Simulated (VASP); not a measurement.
# Bismuth: structure and properties in VASP, part 2 of 4

Aim: relax Bismuth with r2SCAN, compute its properties on that cell and hold them against experiment. The start is a cell from a database of measured crystal structures.

VASP 6.6.1, plane waves and PAW; the level of theory is named at each step.

So far. Step 2 (Relaxing cell and atoms (r2SCAN)): It ends with a largest force of 0.009 eV/Å and a pressure of -0.01 GPa. The volume lies +2.5 % from that of the database's start. The relaxed cell has a = 4.549, c = 12.146 Å (conventional setting).

### Step 3. Second relaxation

Level of this step: r2SCAN; plane waves and PAW (Bi_d) (VASP).

The basis stayed that of the start cell while the cell moved. A rerun from the cell reached resets it; the error of the finite cutoff stays.

Input file INCAR:

```
SYSTEM = Bi
PREC = Accurate
ENCUT = 400
EDIFF = 1E-06
NELM = 100
ISMEAR = 1
SIGMA = 0.2
LREAL = .FALSE.
ALGO = Normal
METAGGA = R2SCAN
LASPH = .TRUE.
NBANDS = 21
LORBIT = 11
LWAVE = .FALSE.
LCHARG = .FALSE.
KPAR = 2
IBRION = 2
NSW = 60
ISIF = 3
EDIFFG = -0.01
```

Input file POSCAR:

```
Bi
1.0
    2.2746609087      1.3132760880      4.0486720060
   -2.2746609087      1.3132760880      4.0486720060
    0.0000000000     -2.6265521759      4.0486720060
Bi
2
Direct
    0.2323331293      0.2323331293      0.2323331293
    0.7676668707      0.7676668707      0.7676668707
```

Input file KPOINTS:

```
Automatic mesh
0
Gamma
7 7 7
0 0 0
```

The projector-augmented-wave data sets are Bi_d (PBE family, release 64).

The run is started by

```bash
mpirun -np 2 vasp_std
```

Log:

```text
[banner, memory and clock lines left out]
running    2 mpi-ranks, on    1 nodes
 distrk:  each k-point on    1 cores,    2 groups
 distr:  one band on    1 cores,    1 groups

 POSCAR found type information on POSCAR Bi
 POSCAR found :  1 types and       2 ions
 [... a notice as in an earlier step ...]

 LDA part: xc-table for (None), standard interpolation
 POSCAR, INCAR and KPOINTS ok, starting setup
 FFT: planning ... GRIDC
 FFT: planning ... GRID_SOFT
 FFT: planning ... GRID
 WAVECAR not read
 entering main loop
       N       E                     dE             d eps       ncg     rms          rms(c)
DAV:   1     0.175190865172E+03    0.17519E+03   -0.14745E+04  1848   0.148E+03
DAV:   2    -0.999923849927E+02   -0.27518E+03   -0.26954E+03  1873   0.407E+02
DAV:   3    -0.123060080565E+03   -0.23068E+02   -0.22810E+02  2218   0.142E+02
DAV:   4    -0.123883192956E+03   -0.82311E+00   -0.82283E+00  2324   0.298E+01
DAV:   5    -0.123911589192E+03   -0.28396E-01   -0.28396E-01  2510   0.477E+00    0.145E+00
DAV:   6    -0.117012385659E+03    0.68992E+01   -0.18224E+00  2093   0.212E+01    0.953E-01
DAV:   7    -0.117013115097E+03   -0.72944E-03   -0.20327E-02  2197   0.153E+00    0.643E-01
DAV:   8    -0.117020851223E+03   -0.77361E-02   -0.56236E-02  2219   0.251E+00    0.179E-01
DAV:   9    -0.117019279759E+03    0.15715E-02   -0.51383E-03  2227   0.925E-01    0.678E-02
DAV:  10    -0.117019131217E+03    0.14854E-03   -0.15762E-03  2424   0.530E-01    0.245E-02
DAV:  11    -0.117019127420E+03    0.37974E-05   -0.63014E-05  2226   0.875E-02    0.122E-02
DAV:  12    -0.117019126723E+03    0.69700E-06   -0.19935E-05  2324   0.447E-02    0.248E-03
DAV:  13    -0.117019127199E+03   -0.47626E-06   -0.13920E-06  1415   0.137E-02
   1 F= -.11701913E+03 E0= -.11701927E+03  d E =-.117019E+03
 curvature:   0.00 expect dE= 0.000E+00 dE for cont linesearch  0.000E+00
 trial: gam= 0.00000 g(F)=  0.670E-05 g(S)=  0.319E-04 ort = 0.000E+00 (trialstep = 0.100E+01)
 search vector abs. value=  0.386E-04
 bond charge predicted
       N       E                     dE             d eps       ncg     rms          rms(c)
DAV:   1    -0.117019475219E+03   -0.34850E-03   -0.13547E-02  2188   0.143E+00    0.979E-02
DAV:   2    -0.117019221735E+03    0.25348E-03   -0.74536E-04  2138   0.397E-01    0.479E-02
DAV:   3    -0.117019150311E+03    0.71424E-04   -0.30701E-04  2557   0.251E-01    0.102E-02
DAV:   4    -0.117019148065E+03    0.22463E-05   -0.30925E-05  2104   0.592E-02    0.370E-03
DAV:   5    -0.117019147513E+03    0.55104E-06   -0.21642E-06  1204   0.240E-02
   2 F= -.11701915E+03 E0= -.11701928E+03  d E =-.203143E-04
 trial-energy change:   -0.000020  1 .order   -0.000025   -0.000039   -0.000012
 step:   1.4648(harm=  1.4648)  dis= 0.00059  next Energy=  -117.019155 (dE=-0.283E-04)
 reached required accuracy - stopping structural energy minimisation
```

Elapsed: 3.2 min, on 2 MPI ranks of AMD EPYC 7R43, shared host; peak memory 0.34 GiB.

From OUTCAR (step 3):

```text
  LATTYP: Found a trigonal (rhomboedric) cell.
 ALAT       =     4.8260254190
 COS(alpha) =     0.5556920197

The static configuration has the point symmetry D_3d.

 Found     44 irreducible k-points:

   ENCUT  =  400.0 eV  29.40 Ry    5.42 a.u.   7.87  7.87  7.87*2*pi/ulx,y,z

   NELECT =      30.0000    total number of electrons

 E-fermi :   5.9130

 k-point     1 :       0.0000    0.0000    0.0000
  band No.  band energies     occupation
    ...
     11      -7.6241      2.00000
     12      -1.8405      2.00000
     13       4.2522      2.00000
     14       4.6306      2.00000
     15       4.6306      2.00000
     16       8.3236     -0.00000
     17       8.8818     -0.00000
     18       8.8818     -0.00000
     19      12.0401      0.00000
     20      12.2259      0.00000
    ...

 k-point     2 :       0.1429    0.0000    0.0000
  band No.  band energies     occupation
    ...
     11      -7.4271      2.00000
     12      -2.2774      2.00000
     13       4.3322      2.00000
     14       4.5918      2.00000
     15       4.6128      2.00000
     16       7.9825     -0.00000
     17       8.2776     -0.00000
     18       8.5022     -0.00000
     19      11.4130      0.00000
     20      11.8897      0.00000
    ...

  Total       -0.0120076     -0.0120076      0.0179239      0.0000000      0.0000000      0.0000000
  in kB       -0.2648786     -0.2648786      0.3953873      0.0000000      0.0000000      0.0000000
  external PRESSURE =      -0.0447900 kB  Pullay stress =       0.0000000 kB

  energy-cutoff  :      400.00
  volume of cell :       72.63
      direct lattice vectors                 reciprocal lattice vectors
     2.274670924  1.313281871  4.052223610     0.219812015  0.126908526  0.082259363
    -2.274670924  1.313281871  4.052223610    -0.219812015  0.126908526  0.082259363
     0.000000000 -2.626563741  4.052223610     0.000000000 -0.253817052  0.082259363

 POSITION                                       TOTAL-FORCE (eV/Angst)
 -----------------------------------------------------------------------------------
      0.00000      0.00000      2.82480         0.000000     -0.000000     -0.004188
      0.00000      0.00000      9.33187         0.000000      0.000000      0.004188
 -----------------------------------------------------------------------------------
    total drift:                               -0.000000     -0.000000      0.000000

  FREE ENERGIE OF THE ION-ELECTRON SYSTEM (eV)
  ---------------------------------------------------
  free  energy   TOTEN  =      -117.0191475135 eV

  energy  without entropy=     -117.0195412261  energy(sigma->0) =     -117.01927875

 total charge
# of ion       s       p       d       tot
------------------------------------------
    1        1.491   1.375   9.898  12.764
    2        1.491   1.375   9.898  12.764
--------------------------------------------------
tot          2.982   2.750  19.796  25.529

[... 4 parts as in an earlier step ...]

[... 7 further parts left out ...]
```

CONTCAR:

```
Bi
   1.00000000000000
     2.2746709244049148    1.3132818705699585    4.0522236096036854
    -2.2746709244049148    1.3132818705699585    4.0522236096036854
     0.0000000000000000   -2.6265637410398286    4.0522236096036570
  Bi
     2
Direct
     0.2323662335233961    0.2323662335233961    0.2323662335233961
     0.7676337664766040    0.7676337664766040    0.7676337664766040
```

Little changed from the start: no atom moved by 0.005 Å and no cell edge by 0.1 %.

This step gave:

```
free energy (TOTEN)             : -117.0191 eV
energy at zero smearing         : -117.0193 eV
Fermi energy                    : 5.913 eV
pressure                        : -0.004479 GPa
SCF cycles over all ionic steps : 18
```

It ends with a largest force of 0.004 eV/Å and a pressure of 0.00 GPa. The volume moved by only 0.09 %, so the volume is settled.

### Step 4. Single point with fields (r2SCAN)

A single point on the relaxed cell gives a clean self-consistent state, with density, ELF and potential written out.

INCAR, as its differences from that of step 3:

```diff
@@ -14,7 +14,5 @@
 LWAVE = .FALSE.
-LCHARG = .FALSE.
-KPAR = 2
-IBRION = 2
-NSW = 60
-ISIF = 3
-EDIFFG = -0.01
+LCHARG = .TRUE.
+ISIF = 2
+LELF = .TRUE.
+LVHAR = .TRUE.
```

Input file POSCAR:

```
Bi
1.0
    2.2746709244      1.3132818706      4.0522236096
   -2.2746709244      1.3132818706      4.0522236096
    0.0000000000     -2.6265637410      4.0522236096
Bi
2
Direct
    0.2323662335      0.2323662335      0.2323662335
    0.7676337665      0.7676337665      0.7676337665
```

KPOINTS is that of step 3.

The run is started by

```bash
mpirun -np 2 vasp_std
```

Log:

```text
[banner, memory and clock lines left out]
running    2 mpi-ranks, on    1 nodes
 distrk:  each k-point on    2 cores,    1 groups
 distr:  one band on    1 cores,    2 groups

 POSCAR found type information on POSCAR Bi
 POSCAR found :  1 types and       2 ions
 [... a notice as in an earlier step ...]

 LDA part: xc-table for (None), standard interpolation
|                                                                             |
|           W    W    AA    RRRRR   N    N  II  N    N   GGGG   !!!           |
|           W    W   A  A   R    R  NN   N  II  NN   N  G    G  !!!           |
|           W    W  A    A  R    R  N N  N  II  N N  N  G       !!!           |
|           W WW W  AAAAAA  RRRRR   N  N N  II  N  N N  G  GGG   !            |
|           WW  WW  A    A  R   R   N   NN  II  N   NN  G    G                |
|           W    W  A    A  R    R  N    N  II  N    N   GGGG   !!!           |
|                                                                             |
|     The number of bands has been changed from the values supplied in        |
|     The orbitals not found in the WAVECAR file will be initialized with     |
|     random numbers, which is usually adequate. For correlated               |
|     calculations, however, you should redo the groundstate calculation.     |
|     I found NBANDS = 21. Now, NBANDS = 22.                                  |
|                                                                             |

 POSCAR, INCAR and KPOINTS ok, starting setup
 FFT: planning ... GRIDC
 FFT: planning ... GRID_SOFT
 FFT: planning ... GRID
 WAVECAR not read
 entering main loop
       N       E                     dE             d eps       ncg     rms          rms(c)
DAV:   1     0.180048308688E+03    0.18005E+03   -0.14554E+04  1936   0.141E+03
DAV:   2    -0.984840003676E+02   -0.27853E+03   -0.27222E+03  1984   0.404E+02
DAV:   3    -0.123013984057E+03   -0.24530E+02   -0.24298E+02  2368   0.140E+02
DAV:   4    -0.123885001937E+03   -0.87102E+00   -0.87068E+00  2554   0.293E+01
DAV:   5    -0.123911868314E+03   -0.26866E-01   -0.26866E-01  2700   0.453E+00    0.145E+00
DAV:   6    -0.117012442943E+03    0.68994E+01   -0.18065E+00  2164   0.203E+01    0.955E-01
DAV:   7    -0.117013218345E+03   -0.77540E-03   -0.20288E-02  2388   0.147E+00    0.645E-01
DAV:   8    -0.117020939108E+03   -0.77208E-02   -0.54945E-02  2306   0.241E+00    0.179E-01
DAV:   9    -0.117019384790E+03    0.15543E-02   -0.49078E-03  2354   0.873E-01    0.711E-02
DAV:  10    -0.117019209850E+03    0.17494E-03   -0.17072E-03  2532   0.534E-01    0.255E-02
DAV:  11    -0.117019203056E+03    0.67935E-05   -0.71564E-05  2386   0.947E-02    0.123E-02
DAV:  12    -0.117019202469E+03    0.58744E-06   -0.20034E-05  2560   0.429E-02    0.251E-03
DAV:  13    -0.117019202935E+03   -0.46635E-06   -0.13934E-06  1610   0.123E-02
   1 F= -.11701920E+03 E0= -.11701933E+03  d E =0.393460E-03
```

Elapsed: 2.1 min, on 2 MPI ranks; peak memory 0.26 GiB.

OUTCAR, selected parts (step 4):

```text
  LATTYP: Found a trigonal (rhomboedric) cell.
 ALAT       =     4.8290116244
 COS(alpha) =     0.5562374518

The static configuration has the point symmetry D_3d.

 Found     44 irreducible k-points:

   k-points           NKPTS =     44   k-points in BZ     NKDIM =     44   number of bands    NBANDS=     22

   NELECT =      30.0000    total number of electrons

 E-fermi :   5.9131

 k-point     1 :       0.0000    0.0000    0.0000
  band No.  band energies     occupation
    ...
     11      -7.6241      2.00000
     12      -1.8405      2.00000
     13       4.2524      2.00000
     14       4.6306      2.00000
     15       4.6306      2.00000
     16       8.3237     -0.00000
     17       8.8818     -0.00000
     18       8.8818     -0.00000
     19      12.0403      0.00000
     20      12.2260      0.00000
    ...

 k-point     2 :       0.1429    0.0000    0.0000
  band No.  band energies     occupation
    ...
     11      -7.4271      2.00000
     12      -2.2774      2.00000
     13       4.3323      2.00000
     14       4.5918      2.00000
     15       4.6129      2.00000
     16       7.9825     -0.00000
     17       8.2777     -0.00000
     18       8.5022     -0.00000
     19      11.4130      0.00000
     20      11.8898      0.00000
    ...

  Total       -0.0160088     -0.0160088      0.0120927      0.0000000      0.0000000      0.0000000
  in kB       -0.3531421     -0.3531421      0.2667545      0.0000000      0.0000000      0.0000000
  external PRESSURE =      -0.1465099 kB  Pullay stress =       0.0000000 kB

 POSITION                                       TOTAL-FORCE (eV/Angst)
 -----------------------------------------------------------------------------------
      0.00000      0.00000      2.82480         0.000000     -0.000000     -0.001683
      0.00000      0.00000      9.33187         0.000000      0.000000      0.001683
 -----------------------------------------------------------------------------------
    total drift:                                0.000000     -0.000000      0.000000

  FREE ENERGIE OF THE ION-ELECTRON SYSTEM (eV)
  ---------------------------------------------------
  free  energy   TOTEN  =      -117.0192029350 eV

  energy  without entropy=     -117.0195963952  energy(sigma->0) =     -117.01933409

[... 5 parts as in an earlier step ...]

[... 7 further parts left out ...]
```

Numbers from this step:

- SCF cycles: 13
- bands: 22
- free energy (TOTEN): -117.0192 eV
- pressure: -0.01465 GPa

Valence electrons inside each PAW sphere by angular momentum. Sphere charges, by row:

```
atom  s (e)  p (e)  d (e)  tot (e)
 Bi1  1.491  1.375  9.898    12.76
 Bi2  1.491  1.375  9.898    12.76
```

Electrostatic potential energy in the ac plane of the conventional cell at fractional y = 0.333, with atoms of Bi within 0.2 Å of it. With pseudopotentials it is smooth inside the atoms' cores, unlike the true potential.

Values in eV, 24 rows by 14 columns, each cell a mean:
```
  2   1   1   1   2   2   2   2   1   1   1   2   2   2
  1  -1  -1  -1   0   2   3   3   3   3   3   3   3   2
  0  -2  -2  -2   0   1   3   3   4   4   4   3   3   2
  0  -1  -2  -1   0   2   3   3   4   4   4   3   3   2
  0  -1  -2  -2   0   1   3   3   4   4   4   3   3   2
  0  -2  -2  -2   0   1   3   3   4   4   4   3   3   1
  1   0  -1   0   1   2   3   3   3   3   3   3   3   2
  2   2   2   2   2   2   2   1   0  -1  -1   0   2   2
  2   3   3   3   2   1  -2 -11 -26 -34 -28 -13  -3   1
  1   3   3   3   2  -1 -13 -49 -77 -83 -79 -55 -18  -2
  1   2   3   3   1  -2 -19 -61 -84 -84 -84 -68 -25  -3
  1   1   1   1   1  -1  -7 -30 -57 -67 -60 -35  -9  -1
  0  -1  -1  -1   0   1   0  -3  -8 -11  -9  -4  -1   1
  0  -2  -2  -2   0   1   2   2   2   1   1   2   2   1
  1   0  -1   0   1   2   3   3   3   3   3   3   3   2
  2   1   1   1   2   3   3   4   4   4   4   4   3   3
  2   1   1   1   2   3   3   4   4   4   4   4   3   3
  0  -1  -2  -1   0   2   3   3   3   3   3   3   3   2
  0  -2  -2  -2   0   1   2   1   0   0   0   1   1   1
  1   0  -1   0   1   0  -2  -8 -19 -26 -21  -9  -2   0
  1   2   2   2   1  -1 -11 -43 -73 -80 -75 -49 -15  -2
  1   3   3   3   1  -2 -20 -62 -84 -84 -84 -69 -25  -3
  2   3   3   3   2  -1  -8 -36 -65 -74 -68 -41 -11  -1
  2   3   3   3   3   2   0  -4 -12 -16 -13  -5  -1   1
```
Columns run along a (4.5 Å; values clipped at the 3rd and 97th percentile), rows up along c (12.2 Å), edges of the conventional cell, whose origin can differ from the input's. Atoms in or near the plane, at fractional coordinates: Bi at (0.67, 0.57), Bi at (0.67, 0.10).

ELF in the ac plane of the conventional cell at fractional y = 0.333, with atoms of Bi within 0.2 Å of it. It is the smooth field of the valence electrons, not physical close to the nuclei.

Ten even steps from '_' (0.03) to '@' (0.56), each cell a mean:
```
--++**++==::--++**####++--::
**######**==::............--
####%%####++::..________::++
##%%@@%%%%**--..______..::++
##%%%%%%##++--..________::++
**########++::__________::==
++######**--....::--::::..--
::======--::==**%%%%%%##==::
::......::++%%@@@@@@@@@@%%++
==..__..==##@@@@**++++%%@@##
**--::--++##@@%%--##--##@@##
**++++++**####%%##**##%%%%##
##******##############**####
**######****++==========++++
++******++==::..........::--
--======--::______________..
--==++==--::..__________..::
****##****==--::::::::::--==
**************++++++++++****
##******########%%##%%######
**++==++**##%%%%++==++%%%%##
++--..::++##@@%%==**==##@@##
==..__..--**%%@@##**##@@@@##
::..::::::==##%%@@@@@@@@##==
```
Columns run along a (4.5 Å), rows up along c (12.2 Å), edges of the conventional cell, whose origin can differ from the input's. Atoms in or near the plane, at fractional coordinates: Bi at (0.67, 0.57), Bi at (0.67, 0.10).

Valence density in the ac plane of the conventional cell at fractional y = 0.333, with atoms of Bi within 0.2 Å of it. It is the smooth field of the valence electrons, not physical close to the nuclei.

Values in units of 1e0 e/Å³, 24 rows by 14 columns, each cell a mean:
```
0.1 0.1 0.1 0.1 0.1 0.1 0.1 0.1 0.1 0.1 0.1 0.1 0.1 0.1
0.1 0.2 0.2 0.2 0.1 0.1 0.1 0.0 0.0 0.0 0.0 0.0 0.1 0.1
0.2 0.2 0.3 0.3 0.2 0.1 0.1 0.0 0.0 0.0 0.0 0.0 0.1 0.1
0.2 0.3 0.3 0.3 0.2 0.1 0.1 0.0 0.0 0.0 0.0 0.0 0.1 0.1
0.2 0.3 0.3 0.3 0.2 0.1 0.1 0.0 0.0 0.0 0.0 0.0 0.1 0.1
0.2 0.2 0.3 0.2 0.2 0.1 0.1 0.0 0.0 0.0 0.0 0.0 0.1 0.1
0.1 0.2 0.2 0.2 0.1 0.1 0.1 0.1 0.1 0.1 0.1 0.1 0.1 0.1
0.1 0.1 0.1 0.1 0.1 0.1 0.1 0.1 0.2 0.2 0.2 0.1 0.1 0.1
0.1 0.1 0.0 0.0 0.1 0.1 0.2 0.5 0.9 1.3 1.0 0.6 0.3 0.1
0.1 0.1 0.0 0.1 0.1 0.2 0.5 1.8 4.5 6.4 5.0 2.2 0.7 0.2
0.1 0.1 0.1 0.1 0.1 0.2 0.7 2.5 6.4 9.2 7.1 3.0 0.8 0.3
0.1 0.1 0.1 0.1 0.1 0.2 0.4 1.0 2.4 3.3 2.6 1.2 0.5 0.2
0.2 0.2 0.2 0.2 0.2 0.2 0.2 0.3 0.4 0.4 0.4 0.3 0.2 0.2
0.2 0.2 0.2 0.2 0.2 0.1 0.1 0.1 0.1 0.1 0.1 0.1 0.1 0.1
0.1 0.2 0.2 0.2 0.1 0.1 0.1 0.0 0.0 0.0 0.0 0.0 0.1 0.1
0.1 0.1 0.1 0.1 0.1 0.1 0.0 0.0 0.0 0.0 0.0 0.0 0.0 0.1
0.1 0.1 0.1 0.1 0.1 0.1 0.0 0.0 0.0 0.0 0.0 0.0 0.0 0.1
0.1 0.2 0.2 0.2 0.1 0.1 0.1 0.1 0.0 0.0 0.0 0.1 0.1 0.1
0.2 0.2 0.2 0.2 0.2 0.1 0.1 0.1 0.1 0.2 0.1 0.1 0.1 0.1
0.2 0.2 0.2 0.2 0.2 0.2 0.2 0.4 0.7 0.9 0.7 0.4 0.3 0.2
0.1 0.1 0.1 0.1 0.1 0.2 0.5 1.5 3.8 5.4 4.2 1.8 0.6 0.3
0.1 0.1 0.1 0.1 0.1 0.2 0.7 2.6 6.7 9.5 7.3 3.1 0.9 0.3
0.1 0.1 0.0 0.0 0.1 0.2 0.4 1.3 3.0 4.2 3.3 1.5 0.5 0.2
0.1 0.1 0.1 0.1 0.1 0.1 0.2 0.3 0.5 0.6 0.5 0.3 0.2 0.1
```
Columns run along a (4.5 Å), rows up along c (12.2 Å), edges of the conventional cell, whose origin can differ from the input's. Atoms in or near the plane, at fractional coordinates: Bi at (0.67, 0.57), Bi at (0.67, 0.10).

In this run the pressure is -0.01 GPa, small enough to go on.

[end of part 2 of 4]

[Lines on the potential files, build, host, timing and source positions are cut from VASP's logs without a mark.]

[Logs are printed without paths, hosts, clocks, repeated set-up lines and the standing remarks that a program may print on its own settings, such as how far it seeks lower states.]

[Hosts, paths, dates, database ids (printed as entryN), source tags and the programs' standing remarks are cut or masked in the printed files.]

[A measured line is paired with the nearest computed mode of its activity, which favours agreement.]

[In band tables of VASP the shares of atoms and orbitals are scaled to a sum of 1 inside the atoms' spheres.]
